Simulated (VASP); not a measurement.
Here is a VASP 6.6.1 calculation.

INCAR

```
PREC = Accurate ; ENCUT = 520
EDIFF = 1E-6 ; ISMEAR = 0
SIGMA = 0.15 ; LREAL = False
LASPH = True ; NELM = 100
ALGO = Normal ; ISIF = 2
LWAVE = False ; LCHARG = True
GGA = PS ; LELF = True
LVHAR = True ; NBANDS = 13
```

Contents of KPOINTS:

```
regular mesh
0
Gamma
  16 16 16
```

File POSCAR:

```
BePd
1.0
    2.7708050000      0.0000000000      0.0000000000
    0.0000000000      2.7708050000      0.0000000000
    0.0000000000      0.0000000000      2.8130000000
Be Pd
1 1
Direct
    0.0000000000      0.0000000000      0.0000000000
    0.5000000000      0.5000000000      0.5000000000
```

Potentials or basis: VASP PAW PBE potentials, release 64 (Be, Pd).

Command:

```bash
$ cat potpaw_PBE.64/Be/POTCAR potpaw_PBE.64/Pd/POTCAR > POTCAR
$ mpirun -np 1 vasp_std > vasp.out
```

Task: Predict the band gap on the k mesh.

Result: Zero (bands 6 and 7 overlap by 6.23 eV).

Task: Predict the pressure.

Result: 2.9 GPa.

Stress tensor (GPa, compression positive):
```
2.99 0.00 0.00
0.00 2.99 0.00
0.00 0.00 2.76
```

Caveat: the cell differs from its parent crystal (strain -0.015 along x and y, +0.000 along z); the PAW data sets were made with another functional, which shifts forces and pressure a little.

Timing: the PBEsol single point behind this (2 atoms in its input) took 55 s (wall time) on one MPI rank of Intel Xeon 8259CL. The host was shared with other jobs.
